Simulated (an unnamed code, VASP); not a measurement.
# Cross-check of MnGaGe between VASP and the unnamed code, part 3 of 3

Aim: how closely do two programs agree when they are given the same cell, functional and k mesh? Of the first pair: The two relaxations start from unlike cells of this crystal (the structure described is the unnamed code's start), so only their ends are compared.

VASP 6.6.1 and the unnamed code.

So far: The structure; the unnamed code: relaxation of cell and atoms, PBEsol; VASP: relaxation of cell and atoms, PBEsol; Comparison; the unnamed code: relaxation of cell and atoms, PBE.

## (6) VASP: relaxation of cell and atoms, PBE

Level of this step: PBE, spin-polarised from a ferromagnetic start; plane waves and PAW (Mn_pv, Ga_d, Ge_d) (VASP).

The same cell, functional, mesh and smearing now go to VASP, with its own data sets.

INCAR reads:

```
SYSTEM = MnGaGe
PREC = Accurate
ENCUT = 500
EDIFF = 1E-07
NELM = 200
ISMEAR = 0
SIGMA = 0.1
LREAL = .FALSE.
ALGO = Normal
GGA = PE
NBANDS = 55
ISPIN = 2
MAGMOM = 2.02 2.02 -0.03 -0.03 -0.06 -0.06
LASPH = .TRUE.
LMAXMIX = 4
LORBIT = 11
LWAVE = .FALSE.
LCHARG = .FALSE.
ISIF = 3
IBRION = 2
NSW = 80
EDIFFG = -0.005
GGA_COMPAT = .FALSE.
NELMIN = 4
KPAR = 2
```

POSCAR reads:

```
MnGaGe
1.0
    3.9459570000      0.0000000000      0.0000000000
    0.0000000000      3.9459570000      0.0000000000
    0.0000000000      0.0000000000      5.9108820000
Mn Ga Ge
2 2 2
Direct
    0.0000000000      0.0000000000      0.0000000000
    0.4999998733      0.4999998733      0.0000000000
    0.0000000000      0.4999998733      0.7037729733
    0.4999998733      0.0000000000      0.2962270267
    0.0000000000      0.4999998733      0.2809470736
    0.4999998733      0.0000000000      0.7190529264
```

KPOINTS reads:

```
Automatic mesh
0
Gamma
8 8 6
0 0 0
```

PAW data sets: Mn_pv, Ga_d and Ge_d (PBE family, release 64).

Run with:

```sh
mpirun -np 2 vasp_std
```

Numbers of over 12 decimals in the logs are rounded to 6 here.

Output:

```text
[banner, memory and clock lines left out]
running    2 mpi-ranks, on    1 nodes
[...]
LDA part: xc-table for (Slater+PW92), standard interpolation
 POSCAR, INCAR and KPOINTS ok, starting setup
[...]
entering main loop
       N       E                     dE             d eps       ncg     rms          rms(c)
DAV:   1     0.878439122924E+03    0.87844E+03   -0.35977E+04 16859   0.335E+03
DAV:   2     0.133087547658E+03   -0.74535E+03   -0.69782E+03 13200   0.871E+02
DAV:   3    -0.256713824708E+02   -0.15876E+03   -0.15330E+03 13781   0.241E+02
DAV:   4    -0.358999566255E+02   -0.10229E+02   -0.10150E+02 15153   0.669E+01
[...]
DAV:  16    -0.334940683013E+02   -0.20707E-05   -0.60875E-06 15126   0.137E-02    0.505E-03
DAV:  17    -0.334940685614E+02   -0.26010E-06   -0.83610E-07 12678   0.547E-03    0.219E-03
DAV:  18    -0.334940685739E+02   -0.12438E-07   -0.11279E-07  9587   0.205E-03
   1 F= -.33494069E+02 E0= -.33485579E+02  d E =-.334941E+02  mag=     4.2854
[... from here on, the cycles between the ionic steps are left out ...]
   2 F= -.33496210E+02 E0= -.33487243E+02  d E =-.214185E-02  mag=     4.1671
   3 F= -.33496218E+02 E0= -.33487210E+02  d E =-.214976E-02  mag=     4.1581
   4 F= -.33496217E+02 E0= -.33487224E+02  d E =-.214838E-02  mag=     4.1616
   5 F= -.33496479E+02 E0= -.33487382E+02  d E =-.261931E-03  mag=     4.1520
   6 F= -.33496511E+02 E0= -.33487361E+02  d E =-.294131E-03  mag=     4.1471
   7 F= -.33496547E+02 E0= -.33487321E+02  d E =-.359778E-04  mag=     4.1317
 trial-energy change:   -0.000036  1 .order   -0.000033   -0.000066   -0.000001
 step:   1.1159(harm=  1.1180)  dis= 0.00067  next Energy=   -33.496547 (dE=-0.360E-04)
 reached required accuracy - stopping structural energy minimisation
```

OUTCAR, selected parts (step 6):

```text
  Total       -0.0001222     -0.0001222      0.0086733      0.0000000      0.0000000      0.0000000
  in kB       -0.0021386     -0.0021386      0.1518378      0.0000000      0.0000000      0.0000000
  external PRESSURE =       0.0491869 kB  Pullay stress =       0.0000000 kB

 POSITION                                       TOTAL-FORCE (eV/Angst)
 -----------------------------------------------------------------------------------
      0.00000     -0.00000      5.89307        -0.000000      0.000000      0.000000
      1.97041      1.97041      5.89307         0.000000     -0.000000      0.000000
      3.94081      1.97041      4.15298        -0.000000      0.000000     -0.004659
      1.97041     -0.00000      1.74009         0.000000     -0.000000      0.004659
      0.00000      1.97041      1.64502        -0.000000      0.000000     -0.003443
      1.97041     -0.00000      4.24805        -0.000000     -0.000000      0.003443
 -----------------------------------------------------------------------------------
    total drift:                                0.000642      0.000642     -0.000000

  FREE ENERGIE OF THE ION-ELECTRON SYSTEM (eV)
  ---------------------------------------------------
  free  energy   TOTEN  =       -33.4965470630 eV

  energy  without entropy=      -33.4780941899  energy(sigma->0) =      -33.48732063

 magnetization (x)
# of ion       s       p       d       tot
------------------------------------------
    1        0.011   0.019   2.126   2.156
    2        0.011   0.019   2.126   2.156
    3       -0.013  -0.031   0.004  -0.041
    4       -0.013  -0.031   0.004  -0.041
    5       -0.003  -0.078   0.005  -0.076
    6       -0.003  -0.078   0.005  -0.076
--------------------------------------------------
tot         -0.010  -0.181   4.269   4.079

[... 1 part as in an earlier step ...]

[... 3 further parts left out ...]
[key lines of the parts left out:]
E-fermi :   7.9402
```

## (7) Differences

What differs besides the data sets and the points named for the pairs above, as far as they apply: the data sets hold 84 valence electrons in the unnamed code (on its default PAW (the set named soft_2) files) and 80 in VASP. Total energies have different zeros and are not compared.

The two programs side by side:

```
                                         quantity  unnamed  VASP  difference
                                      volume (Å³)   91.15  91.52     -0.41 %
edge a after relaxation, in the typed setting (Å)   3.937  3.941     -0.09 %
edge c after relaxation, in the typed setting (Å)   5.879  5.893     -0.24 %
                                total moment (μB)    3.93   4.13       -0.20
                               moment on Mn1 (μB)    2.02   2.16       -0.13
                               moment on Mn2 (μB)    2.02   2.16       -0.13
                               moment on Ge6 (μB)   -0.06  -0.08       +0.02
                               moment on Ge5 (μB)   -0.06  -0.08       +0.02
```

## (8) the unnamed code: relaxation of cell and atoms, LDA

The relaxed volume is the usual yardstick between codes: in a stiff, nearly cubic crystal its relative difference is about their pressure difference at one cell divided by the bulk modulus.

The two relaxations start from unlike cells of this crystal, so only their ends are compared.

input.yaml reads:

```yaml
crystal:
  lattice:
    - [3.945957, 0.0, 0.0]
    - [0.0, 3.945957, 0.0]
    - [0.0, 0.0, 5.910882]
  atoms:
    - { symbol: Mn, position: [0.0, 0.0, 0.0], spin: 4.0 }
    - { symbol: Mn, position: [0.5, 0.5, 0.0], spin: 4.0 }
    - { symbol: Ga, position: [0.0, 0.5, 0.703773] }
    - { symbol: Ga, position: [0.5, 0.0, 0.296227] }
    - { symbol: Ge, position: [0.0, 0.5, 0.280947] }
    - { symbol: Ge, position: [0.5, 0.0, 0.719053] }
kpoints:
  mp_grid: { grid: [8, 8, 6] }
hamiltonian:
  xc: lda
scf:
  occupations: { method: gaussian, width: 0.1 }
output:
  forces: true
  stress: true
  eigenvalues: true
  populations: true
magnetization:
  spin_polarized: true
relax:
  adjacent_minimum: "off"
  f_tol: 0.005
  max_steps: 60
  cell: { stress_tol: 0.03 }
```

Run with:

```sh
dft run input.yaml --threads 4 --pin off --max-ram 16384MiB --backend cpu --events-out ev --progress --plain --runs-dir out
```

Output:

```text
[...]
Crystal: 6 atoms, lattice volume = 92.036 Å³
Basis set: ecut = 420 eV, 1803 PW (Γ)
Bands: 56, of which v1, the nominal top of the filled ones, is band 42 counted from 1 (41 counted from 0)
Symmetry: 16 space group operations
[...]
k-points: 60 of 384
[...]
Starting moments: Σ|m| = 8 μB on 2 of 6 sites
[...]
- { symbol: Ge, position: [0, 0.500000, 0.273824] }
    - { symbol: Ge, position: [0.500000, 0, 0.726176] }
--- Löwdin populations: 6 sites ---
  site symbol       q [e]    m [muB]
     0     Mn     14.5492     1.6560
     1     Mn     14.5492     1.6560
     2     Ga     13.2651    -0.0277
     3     Ga     13.2651    -0.0277
     4     Ge     14.0378    -0.0741
     5     Ge     14.0378    -0.0741
  spilling = 0.003522 (of n_electrons = 84.000000)
[key lines of the parts left out:]
SCF converged after 14 iterations
Magnetization: 3.1166 μB (43.5583 up, 40.4417 down)
Free energy (F): -23528.749842 eV
Fermi energy:    14.655016 eV
P = ⅓ Tr σ = -0.0065 GPa (-0.065 kbar)
```

Elapsed: 1.7 min, on 4 threads of Arm Neoverse V1, shared host; peak memory 0.82 GiB.

## (9) VASP: relaxation of cell and atoms, LDA

Its own start cell and the same functional (in two slightly different forms), mesh and smearing now go to VASP, with its own data sets.

INCAR, as its differences from that of step 6:

```diff
@@ -9,6 +9,6 @@
 ALGO = Normal
-GGA = PE
-NBANDS = 55
+GGA = CA
+NBANDS = 54
 ISPIN = 2
-MAGMOM = 2.02 2.02 -0.03 -0.03 -0.06 -0.06
+MAGMOM = 1.54 1.54 -0.01 -0.01 -0.04 -0.04
 LASPH = .TRUE.
```

POSCAR reads:

```
MnGaGe
1.0
    3.8674861924      0.0000000000      0.0000000000
    0.0000000000      3.8674861924      0.0000000000
    0.0000000000      0.0000000000      5.6153119873
Mn Ga Ge
2 2 2
Direct
    0.0000000000      0.0000000000      0.0000000000
    0.4999998733      0.4999998733      0.0000000000
    0.0000000000      0.4999998733      0.7106032829
    0.4999998733      0.0000000000      0.2893967171
    0.0000000000      0.4999998733      0.2716271309
    0.4999998733      0.0000000000      0.7283728691
```

KPOINTS is that of step 6.

PAW data sets: Mn_pv, Ga_d and Ge_d (LDA family, release 64).

Run with:

```sh
mpirun -np 2 vasp_std
```

Output:

```text
[banner, memory and clock lines left out]
running    2 mpi-ranks, on    1 nodes
[...]
LDA part: xc-table for (Slater(with rela. corr.)+CA(PZ))
 , standard interpolation
 POSCAR, INCAR and KPOINTS ok, starting setup
[...]
entering main loop
       N       E                     dE             d eps       ncg     rms          rms(c)
DAV:   1     0.871247083524E+03    0.87125E+03   -0.35868E+04 16314   0.345E+03
DAV:   2     0.126020649275E+03   -0.74523E+03   -0.69971E+03 12960   0.859E+02
DAV:   3    -0.314838236044E+02   -0.15750E+03   -0.15162E+03 13582   0.245E+02
DAV:   4    -0.412864969684E+02   -0.98027E+01   -0.97131E+01 14710   0.675E+01
[...]
DAV:  14    -0.385856884059E+02   -0.14847E-05   -0.10209E-05 16788   0.206E-02    0.195E-02
DAV:  15    -0.385856884134E+02   -0.74306E-08   -0.10911E-06 13168   0.851E-03    0.746E-03
DAV:  16    -0.385856885040E+02   -0.90637E-07   -0.41668E-07 12356   0.440E-03
   1 F= -.38585689E+02 E0= -.38570779E+02  d E =-.385857E+02  mag=     2.7886
[...]
DAV:   7    -0.385856920202E+02    0.20205E-06   -0.35117E-07 11612   0.460E-03    0.200E-03
DAV:   8    -0.385856920205E+02   -0.34197E-09   -0.41537E-08  7650   0.180E-03
   2 F= -.38585692E+02 E0= -.38570818E+02  d E =-.351653E-05  mag=     2.7816
 trial-energy change:   -0.000004  1 .order   -0.000007   -0.000042    0.000027
 step:   0.5246(harm=  0.6036)  dis= 0.00011  next Energy=   -38.585699 (dE=-0.104E-04)
[...]
N       E                     dE             d eps       ncg     rms          rms(c)
DAV:   1    -0.385859763421E+02   -0.28432E-03   -0.30395E-03 14952   0.578E-01    0.147E-01
DAV:   2    -0.385862822533E+02   -0.30591E-03   -0.22362E-03 14240   0.401E-01    0.219E-01
DAV:   3    -0.385857188036E+02    0.56345E-03   -0.92734E-04 14360   0.270E-01    0.315E-02
DAV:   4    -0.385857005076E+02    0.18296E-04   -0.58229E-05 15730   0.514E-02    0.111E-02
DAV:   5    -0.385856989599E+02    0.15476E-05   -0.66347E-06 13572   0.206E-02    0.559E-03
DAV:   6    -0.385856985414E+02    0.41856E-06   -0.66050E-07 15596   0.641E-03    0.276E-03
DAV:   7    -0.385856984865E+02    0.54913E-07   -0.81783E-08  7536   0.239E-03
   3 F= -.38585698E+02 E0= -.38570808E+02  d E =-.998246E-05  mag=     2.7849
[...]
reached required accuracy - stopping structural energy minimisation
```

OUTCAR, selected parts (step 9):

```text
  Total        0.0146383      0.0146383     -0.0118390      0.0000000      0.0000000      0.0000000
  in kB        0.2793649      0.2793649     -0.2259413      0.0000000      0.0000000      0.0000000
  external PRESSURE =       0.1109295 kB  Pullay stress =       0.0000000 kB

 POSITION                                       TOTAL-FORCE (eV/Angst)
 -----------------------------------------------------------------------------------
      0.00000      0.00000      0.00000        -0.000000      0.000000      0.000000
      1.93353      1.93353      5.61394        -0.000000      0.000000      0.000000
     -0.00000      1.93353      3.98918         0.000000      0.000000     -0.003562
      1.93353      0.00000      1.62477        -0.000000      0.000000      0.003562
     -0.00000      1.93353      1.52479        -0.000000      0.000000     -0.004218
      1.93353      0.00000      4.08916        -0.000000      0.000000      0.004218
 -----------------------------------------------------------------------------------
    total drift:                                0.000616      0.000616      0.000000

  FREE ENERGIE OF THE ION-ELECTRON SYSTEM (eV)
  ---------------------------------------------------
  free  energy   TOTEN  =       -38.5856984865 eV

  energy  without entropy=      -38.5559169135  energy(sigma->0) =      -38.57080770

 magnetization (x)
# of ion       s       p       d       tot
------------------------------------------
    1        0.005   0.013   1.401   1.420
    2        0.005   0.013   1.401   1.420
    3       -0.010  -0.011   0.005  -0.016
    4       -0.010  -0.011   0.005  -0.016
    5       -0.007  -0.042   0.007  -0.042
    6       -0.007  -0.042   0.007  -0.042
--------------------------------------------------
tot         -0.023  -0.080   2.827   2.724

[... 2 parts as in an earlier step ...]

[... 2 further parts left out ...]
[key lines of the parts left out:]
E-fermi :   8.3647
```

## (10) Side by side

What differs besides the data sets and the points named for the pairs above, as far as they apply: the two LDA forms differ slightly; the data sets hold 84 valence electrons in the unnamed code (on its default PAW (the set named soft_2) files) and 80 in VASP; VASP's log shows a relativistic correction to its local exchange, the unnamed code's none. Total energies have different zeros and are not compared.

Compared:

```
                                         quantity  unnamed  VASP  difference
                                      volume (Å³)   83.86  83.95     -0.11 %
edge a after relaxation, in the typed setting (Å)   3.854  3.867     -0.34 %
edge c after relaxation, in the typed setting (Å)   5.646  5.614     +0.57 %
                                total moment (μB)    3.12   2.78       +0.33
                               moment on Mn1 (μB)    1.54   1.42       +0.12
                               moment on Mn2 (μB)    1.54   1.42       +0.12
```

The two runs ended with unlike total or site moments, perhaps in different magnetic states; the other differences may follow from that, so they don't measure the programs' precision.

## (11) Summary of results

```yaml
difference_in_volume_relaxation_of_cell_and_atoms_pbesol: -0.023 %
difference_in_volume_relaxation_of_cell_and_atoms_pbe: -0.41 %
difference_in_total_moment_relaxation_of_cell_and_atoms_lda: 0.33 μB
```

In words: The difference in volume is -0.41 % (relaxation of cell and atoms, PBE), within the 1.2 % picked in this series as the mark of a large difference, as far as the stopping tolerances let one tell. The data sets hold unlike numbers of valence electrons (84 in the unnamed code and 80 in VASP), so part of the differences may come from the potentials. The runs of the relaxation of cell and atoms, LDA pair ended with unlike moments, so it says little about numerical agreement. What causes the difference of the relaxation of cell and atoms, LDA pair stays open here. How closely two codes agree says nothing of how well the functional describes the real material.

[Lines on the potential files, build, host, timing and source positions are cut from VASP's logs without a mark.]

[Logs are printed without paths, hosts, clocks, repeated set-up lines and the standing remarks that a program may print on its own settings, such as how far it seeks lower states.]

[Hosts, paths, dates, database ids (printed as entryN), source tags and the programs' standing remarks are cut or masked in the printed files.]

[VASP runs that did not converge can be left out without a line of their own.]
